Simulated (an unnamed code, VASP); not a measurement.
# ZnHOF in two plane-wave programs, part 2 of 2

Wanted: the spread between two codes on one cell, functional and k mesh. The cell is taken from a series of runs on this material, whose earlier steps may have relaxed, scaled, displaced or heated it; both programs get it as it stands.

VASP 6.6.1 and the unnamed code.

So far. Step 2 (VASP: single point, PBE0): The run ends at a pressure of 0.77 GPa, with forces up to 0.52 eV/Å.

**3. The unnamed code: single point, PBE0**

Level of this step: the unnamed code beside VASP: Kohn-Sham DFT, plane waves, PBE0 (unnamed code).

The unnamed code runs on its PAW soft_1 files.

The same cell, functional and mesh now go to the unnamed code, which takes its cutoff from its data sets.

Input file input.yaml:

```yaml
crystal:
  lattice:
    - [10.228, 0.0, 0.0]
    - [0.0, 3.1125, 0.0]
    - [0.0, 0.0, 4.7165]
  atoms:
    - { symbol: Zn, position: [0.1282184739, 0.75, 0.524912331] }
    - { symbol: Zn, position: [0.3717815261, 0.25, 0.024912331] }
    - { symbol: Zn, position: [0.6282184739, 0.75, 0.975087669] }
    - { symbol: Zn, position: [0.8717815261, 0.25, 0.475087669] }
    - { symbol: H, position: [0.9141167078, 0.75, 0.9037693427] }
    - { symbol: H, position: [0.5858832922, 0.25, 0.4037693427] }
    - { symbol: H, position: [0.4141167078, 0.75, 0.5962306573] }
    - { symbol: H, position: [0.0858832922, 0.25, 0.0962306573] }
    - { symbol: O, position: [0.4418459365, 0.75, 0.795157278] }
    - { symbol: O, position: [0.0581540635, 0.25, 0.295157278] }
    - { symbol: O, position: [0.9418459365, 0.75, 0.704842722] }
    - { symbol: O, position: [0.5581540635, 0.25, 0.204842722] }
    - { symbol: F, position: [0.1935687898, 0.25, 0.8019459431] }
    - { symbol: F, position: [0.3064312102, 0.75, 0.3019459431] }
    - { symbol: F, position: [0.6935687898, 0.25, 0.6980540569] }
    - { symbol: F, position: [0.8064312102, 0.75, 0.1980540569] }
kpoints:
  mp_grid: { grid: [2, 6, 4] }
  band_path:
    path:
      - [0.0, 0.0, 0.0]
      - [0.5, 0.0, 0.0]
      - [0.5, 0.5, 0.0]
      - [0.0, 0.5, 0.0]
      - [0.0, 0.0, 0.5]
      - [0.5, 0.0, 0.5]
      - [0.5, 0.5, 0.5]
      - [0.0, 0.5, 0.5]
    npoints: 1
hamiltonian:
  xc: pbe0
  pseudopotentials: { kind: paw, paw: { folder: soft_1 } }
scf:
  occupations: { method: fixed }
  n_extra_bands: 9
output:
  eigenvalues: true
  write_density: true
  write_potential: true
  elf: true
  volumetric_format: npy
```

The run is started by

```bash
> dft run input.yaml --threads 2 --pin off --max-ram 92160MiB --backend cuda --events-out ev --progress --plain --runs-dir out --devices 1 --max-vram 13GiB
```

Numbers of over 12 decimals in the logs are rounded to 6 here.

The program printed:

```text
scf.n_extra_bands = 9 over 52 filled bands (N_el = 104.0): the run solves 61 bands
GPUs: using 1 of 1 available (devices: 1).
Engine: dft, x86_64-unknown-linux-gnu
Pseudopotentials: kind: paw
Pseudopotential: Zn, paw, valence charge 12, recommended cutoff 420 eV (normal), soft_1/Zn.paw
Pseudopotential: H, paw, valence charge 1, recommended cutoff 420 eV (normal), soft_1/H.paw
Pseudopotential: O, paw, valence charge 6, recommended cutoff 420 eV (normal), soft_1/O.paw
Pseudopotential: F, paw, valence charge 7, recommended cutoff 420 eV (normal), soft_1/F.paw
Functional definition: PBE0
  parameter a = 0.25
  parameter kappa = 0.804
  parameter beta = 0.066725
  exchange = (1 - a)*pbe_x(kappa = kappa, mu = beta*pi^2/3) + a*exact_x
  correlation = pbe_c(beta = beta)
davidson cushion auto → on  (no smearing: the cushion is to keep the highest requested band from converging to the state above it; pin scf.eigensolver.cushion to override)
device memory: the entry about to start is reckoned to put 2.7 GiB on a device that reports 56.1 GiB free (of which the cap on the GPU budget leaves the run 13.0 GiB)
GPU FFT provider: cuFFT
GPU libraries: cuBLAS 13.8.2, cuFFT 12.4.0, cuSOLVER 12.3.4
Crystal: 16 atoms, lattice volume = 150.148 Å³
Basis set: ecut = 420 eV, 2935 PW (Γ)
Bands: 61, of which v1, the nominal top of the filled ones, is band 52 counted from 1 (51 counted from 0)
Symmetry: 8 space group operations
Space group: Pnma (ITA 62), of the structure as read, at distance tolerance 5.3e-5 Å
k-points: 24 of 48
Non-local potential: Zn, projectors of the file, l = 0: 2, l = 1: 2, l = 2: 3, l = 3: 1
Non-local potential: H, projectors of the file, l = 0: 2, l = 1: 1
Non-local potential: O, projectors of the file, l = 0: 2, l = 1: 2, l = 2: 1
Non-local potential: F, projectors of the file, l = 0: 2, l = 1: 2, l = 2: 1
PAW form: soft (Blöchl's): semilocal exchange-correlation on the pseudo side does not see the compensation charge
PAW frozen core: Zn, regenerated for the run's functional, and the local potential with it (the file was generated under x = pbe(κ = 0.804, μ = 0.219515), c = pbe(β = 0.066725))
PAW frozen core: O, regenerated for the run's functional, and the local potential with it (the file was generated under x = pbe(κ = 0.804, μ = 0.219515), c = pbe(β = 0.066725))
PAW frozen core: F, regenerated for the run's functional, and the local potential with it (the file was generated under x = pbe(κ = 0.804, μ = 0.219515), c = pbe(β = 0.066725))
PAW one-centre angular grid: Zn, 590 points (default); XC on 64 Gauss nodes
PAW one-centre angular grid: H, 110 points (default); XC on 64 Gauss nodes
PAW one-centre angular grid: O, 110 points (default); XC on 64 Gauss nodes
PAW one-centre angular grid: F, 110 points (default); XC on 64 Gauss nodes
Initial density: superposition of atomic densities (chi_scale 0.1, normalization cell, long waves kept (reshape's long-wave potential 0.28 eV rms))
Initial wavefunctions: pseudopotential atomic-orbital guess
GPU buffer pool allocated for 55296 grid points (all kernels)
GPU transforms: local potential and band sums: pruned to the plane-wave sphere, on 72×24×32
Functional: x = pbe(κ = 0.804, μ = 0.219515), c = pbe(β = 0.066725), warm-up for x = 0.75 pbe(κ = 0.804, μ = 0.219515) + 0.25 exact, c = pbe(β = 0.066725)
SCF iter   1: F=—  HF=-18867.577435 eV  |F-HF|=—  |Δ(HF+E_count)|=         —  Δρ=2.37e-1  dr2=6.99e1  ethr=1.00e-1  ⟨swp⟩=6.2  Hψ=5182  notcnv=0
preconditioner: auto → none  [insulator: Δε(μ)=1.171 eV  Ē_g=15.978 eV  n_scr=44 (ndim 8)  ℏωp=30.9 eV  f_vac=0.015]
SCF iter   2: F=—  HF=-18857.465628 eV  |F-HF|=—  |Δ(HF+E_count)|=    1.01e1  Δρ=1.82e-1  dr2=3.30e1  ethr=6.72e-2  ⟨swp⟩=4.2  Hψ=4765  notcnv=0  defer=1
iter 3 solved again at ethr=7.35e-4 eV; its pass at ethr=3.17e-2 eV (dr2=7.64e-1 eV) is discarded
SCF iter   3: F=—  HF=-18847.507582 eV  |F-HF|=—  |Δ(HF+E_count)|=    9.96e0  Δρ=3.07e-2  dr2=8.73e-1  ethr=7.35e-4  ⟨swp⟩=3.8  Hψ=7885  notcnv=0  defer=1
SCF iter   4: F=—  HF=-18847.499324 eV  |F-HF|=—  |Δ(HF+E_count)|=   8.26e-3  Δρ=2.32e-2  dr2=4.79e-1  ethr=7.35e-4  ⟨swp⟩=3.2  Hψ=4691  notcnv=0
SCF iter   5: F=—  HF=-18847.372430 eV  |F-HF|=—  |Δ(HF+E_count)|=   1.27e-1  Δρ=5.53e-3  dr2=1.94e-2  ethr=4.60e-4  ⟨swp⟩=3.0  Hψ=3573  notcnv=0
SCF iter   6: F=—  HF=-18847.399386 eV  |F-HF|=—  |Δ(HF+E_count)|=   2.70e-2  Δρ=4.75e-3  dr2=2.51e-2  ethr=1.87e-5  ⟨swp⟩=4.0  Hψ=4723  notcnv=0
SCF iter   7: F=—  HF=-18847.395603 eV  |F-HF|=—  |Δ(HF+E_count)|=   3.78e-3  Δρ=2.19e-3  dr2=3.88e-3  ethr=1.87e-5  ⟨swp⟩=3.0  Hψ=4371  notcnv=0
SCF iter   8: F=-18847.394757 eV  HF=-18847.394847 eV  |F-HF|=9.00e-5  |Δ(HF+E_count)|=   7.56e-4  Δρ=2.43e-4  dr2=9.69e-5  ethr=3.74e-6  ⟨swp⟩=3.0  Hψ=4182  notcnv=0
SCF 1 stopped early in 8 iterations: F = -18847.394757 eV  dr2 = 9.69e-5
  greatest PAW one-centre occupation: 0.995 electrons in one spin orbital (limit 2), on the Zn atom at site 2 (counted from 0), in its partial waves of l = 2
device memory: the entry about to start is reckoned to put 3.3 GiB (of the 3.6 GiB reckoned in all, the device holds 0.4 GiB already) on a device that reports 54.5 GiB free (of which the cap on the GPU budget leaves the run 12.7 GiB)
GPU FFT provider: cuFFT
GPU libraries: cuBLAS 13.8.2, cuFFT 12.4.0, cuSOLVER 12.3.4
Initial density: handed on by an earlier stage of this run
Initial wavefunctions: those handed on with the density
GPU buffer pool allocated for 55296 grid points (all kernels)
GPU transforms: local potential and band sums: pruned to the plane-wave sphere, on 72×24×32
Functional: x = 0.75 pbe(κ = 0.804, μ = 0.219515) + 0.25 exact, c = pbe(β = 0.066725)
Exchange kernel: α = 0.2500, full range, Wigner–Seitz truncation, v(0) = 12777.0061 eV·Å³, q-mesh 2×6×4, nearest image of the exchange supercell L = 18.67 Å, pair-density grid 60×20×30, without the augmentation charges, whose exchange is taken in its separable form by FFT convolution over the k-point mesh (sized by the pseudopotential files, 72×24×32 at the most), smooth part of the exact exchange by density-matrix convolution in up to 5.12 GiB of GPU memory as planned if the GPU has room (build and FFT work areas not counted)
Frozen-core exchange: fock
SCF iter   1: F=—  HF=-18847.828384 eV  |F-HF|=—  |Δ(HF+E_count)|=         —  Δρ=1.91e-2  dr2=2.92e-1  ethr=9.32e-7  ⟨swp⟩=9.4  Hψ=9393  notcnv=0
preconditioner: auto → none  [insulator: Δε(μ)=5.461 eV  Ē_g=18.088 eV  n_scr=44 (ndim 8)  ℏωp=30.9 eV  f_vac=0.077]
SCF iter   2: F=—  HF=-18847.746692 eV  |F-HF|=—  |Δ(HF+E_count)|=   8.17e-2  Δρ=7.86e-3  dr2=5.26e-2  ethr=9.32e-7  ⟨swp⟩=5.3  Hψ=7161  notcnv=0  defer=1
SCF iter   3: F=—  HF=-18847.802574 eV  |F-HF|=—  |Δ(HF+E_count)|=   5.59e-2  Δρ=4.18e-3  dr2=1.46e-2  ethr=9.32e-7  ⟨swp⟩=5.2  Hψ=6422  notcnv=0
SCF iter   4: F=—  HF=-18847.800467 eV  |F-HF|=—  |Δ(HF+E_count)|=   2.11e-3  Δρ=1.79e-3  dr2=3.30e-3  ethr=9.32e-7  ⟨swp⟩=4.0  Hψ=4727  notcnv=0
SCF iter   5: F=—  HF=-18847.805024 eV  |F-HF|=—  |Δ(HF+E_count)|=   4.56e-3  Δρ=1.16e-3  dr2=1.25e-3  ethr=9.32e-7  ⟨swp⟩=4.1  Hψ=4676  notcnv=0
SCF iter   6: F=-18847.804607 eV  HF=-18847.804620 eV  |F-HF|=1.23e-5  |Δ(HF+E_count)|=   4.05e-4  Δρ=1.23e-4  dr2=1.95e-5  ethr=9.32e-7  ⟨swp⟩=3.0  Hψ=4169  notcnv=0
SCF 2 stopped early in 6 iterations: F = -18847.804607 eV  dr2 = 1.95e-5
  greatest PAW one-centre occupation: 0.996 electrons in one spin orbital (limit 2), on the Zn atom at site 1 (counted from 0), in its partial waves of l = 2
hybrid outer 1: dexx = +7.998e-2 eV, tail = 3.57e-4 eV
GPU FFT provider: cuFFT
GPU libraries: cuBLAS 13.8.2, cuFFT 12.4.0, cuSOLVER 12.3.4
GPU buffer pool allocated for 55296 grid points (all kernels)
GPU transforms: local potential and band sums: pruned to the plane-wave sphere, on 72×24×32
Exchange kernel: α = 0.2500, full range, Wigner–Seitz truncation, v(0) = 12777.0061 eV·Å³, q-mesh 2×6×4, nearest image of the exchange supercell L = 18.67 Å, pair-density grid 60×20×30, without the augmentation charges, whose exchange is taken in its separable form by FFT convolution over the k-point mesh (sized by the pseudopotential files, 72×24×32 at the most), smooth part of the exact exchange by density-matrix convolution in up to 5.12 GiB of GPU memory as planned if the GPU has room (build and FFT work areas not counted)
Frozen-core exchange: fock
SCF iter   1: F=—  HF=-18847.802186 eV  |F-HF|=—  |Δ(HF+E_count)|=         —  Δρ=1.89e-4  dr2=3.58e-5  ethr=1.72e-6  ⟨swp⟩=3.4  Hψ=3402  notcnv=0
preconditioner: auto → none  [insulator: Δε(μ)=5.461 eV  Ē_g=17.952 eV  n_scr=44 (ndim 8)  ℏωp=30.9 eV  f_vac=0.087]
iter 2 solved again at ethr=2.75e-9 eV; its pass at ethr=3.24e-8 eV (dr2=2.86e-6 eV) is discarded
SCF iter   2: F=—  HF=-18847.802188 eV  |F-HF|=—  |Δ(HF+E_count)|=   2.00e-6  Δρ=5.11e-5  dr2=3.47e-6  ethr=2.75e-9  ⟨swp⟩=2.1  Hψ=8463  notcnv=0
SCF iter   3: F=—  HF=-18847.802193 eV  |F-HF|=—  |Δ(HF+E_count)|=   4.92e-6  Δρ=3.77e-5  dr2=1.42e-6  ethr=2.75e-9  ⟨swp⟩=5.3  Hψ=4636  notcnv=0  defer=5
SCF iter   4: F=-18847.802193 eV  HF=-18847.802193 eV  |F-HF|=4.68e-8  |Δ(HF+E_count)|=   2.99e-7  Δρ=1.03e-5  dr2=9.55e-8  ethr=1.30e-9  ⟨swp⟩=3.0  Hψ=3369  notcnv=0
SCF 3 converged in 4 iterations: F = -18847.802193 eV  dr2 = 9.55e-8
  greatest PAW one-centre occupation: 0.996 electrons in one spin orbital (limit 2), on the Zn atom at site 3 (counted from 0), in its partial waves of l = 2
hybrid outer 2: dexx = +5.933e-6 eV, tail = 3.83e-7 eV, Δε = 6.92e-3 eV (about 3.09e-4 eV left of the loop's levels)
device memory: the entry about to start is reckoned to put 1.1 GiB on a device that reports 52.5 GiB free (of which the cap on the GPU budget leaves the run 13.0 GiB)
NSCF: frozen V_eff on 8 k-points
hybrid SCF converged: 2 outer / 10 inner (+8 warm-up), last move |dexx| = 5.93e-6 eV, tail = 3.83e-7 eV
Stability not checked: this state was not tested for a lower state beside it, because the functional holds exact exchange (a hybrid, or Hartree-Fock), whose exchange loop this test does not read (fock_operator; see scf.lower_state_search)
Free energy (F): -18847.802193 eV
Frozen-core exchange: fock
Harris-Foulkes:  -18847.802193 eV  (|F-HF|=4.68e-8)
Internal energy: -18847.802193 eV  (E = F + TS)
E sigma→0 (E₀):  -18847.802193 eV
Fermi energy:    2.840085 eV
--- Per-component energies (eV) ---
  E_band       = -428.475128
  E_kinetic    = 2111.941199
  E_local      = -12118.339897  (includes V_loc(G=0)·N_el)
  E_nonlocal   = 3892.282536
  E_hartree    = 4593.555510
  E_xc         = -722.165159
  E_vxc        = -773.229529  (∫ρ·V_xc dr)
  E_exx        = -403.911680  (= α·E_x^exact, valence–valence)
  E_paw        = -8911.719197  (= ΣΔE_a)
  E_vpaw       = -1920.427509  (= ΣTr[D̂ρ^β])
  E_aug_tail   = 0.001074  (compensation charges beyond the density's cutoff)
  E_ewald      = -7291.552151
  E_core_change = 2.105573  (= ΣΔE_core)
  E_smearing   = -0.000000  (= −TS)
  E_closure    = -0.000000  (closes the sum)
  Σ components = -18847.802193   (vs F -18847.802193, Δ=0.00e0)
--- Band table (eV; the first three rows and the last of 24) ---
  k-point 0: bands = [... 48 lower, 2.1913, 2.3925, 2.7635, 2.8401, 8.3036, 10.7090, 11.1389, 13.2982, ... 5 higher]
  k-point 1: bands = [... 48 lower, 2.2099, 2.3632, 2.6912, 2.7520, 9.1562, 11.0637, 11.5603, 12.6244, ... 5 higher]
  k-point 2: bands = [... 48 lower, 2.2900, 2.2900, 2.6334, 2.6334, 10.8773, 10.8773, 12.0963, 12.0963, ... 5 higher]
  k-point 23: bands = [... 48 lower, 1.9977, 1.9977, 1.9977, 1.9977, 13.2394, 13.2394, 13.2394, 13.2394, ... 5 higher]
```

Run time: 45 s. Hardware: 1 × NVIDIA H100 80GB HBM3 (shared by up to 6 runs) with 2 threads of AMD EPYC 7R13 (Zen 3), shared host; peak memory 1.8 GiB.

**4. Differences**

Known differences besides the potentials themselves: exact exchange at q = 0 is treated differently, which shows on coarse meshes; VASP keeps PBE cores, the unnamed code makes them for the functional; fixed occupations in the unnamed code, narrow Gaussian smearing in VASP; the cutoff is 420 eV in the unnamed code and 520 eV in VASP; VASP takes a coarser grid for exact exchange (PRECFOCK = Fast). Total energies have different zeros and are not compared.

Both answers:

```
              quantity  unnamed  VASP  difference
gap on the k mesh (eV)   5.463  5.404      +0.059
```

A gap on the mesh is an upper bound, since the band edges may lie between its points.

**5. Results**

```yaml
difference_in_gap_on_the_k_mesh_single_point_pbe0: 0.059 eV
```

What this shows: The difference in gap on the k mesh is 0.059 eV (single point, PBE0), within the 0.08 eV picked in this series as the mark of a large difference. How closely two codes agree says nothing of how well the functional describes the real material.

[Lines on the potential files, build, host, timing and source positions are cut from VASP's logs without a mark.]

[Logs are printed without paths, hosts, clocks, repeated set-up lines and the standing remarks that a program may print on its own settings, such as how far it seeks lower states.]

[Hosts, paths, dates, database ids (printed as entryN), source tags and the programs' standing remarks are cut or masked in the printed files.]

[VASP runs that did not converge can be left out without a line of their own.]
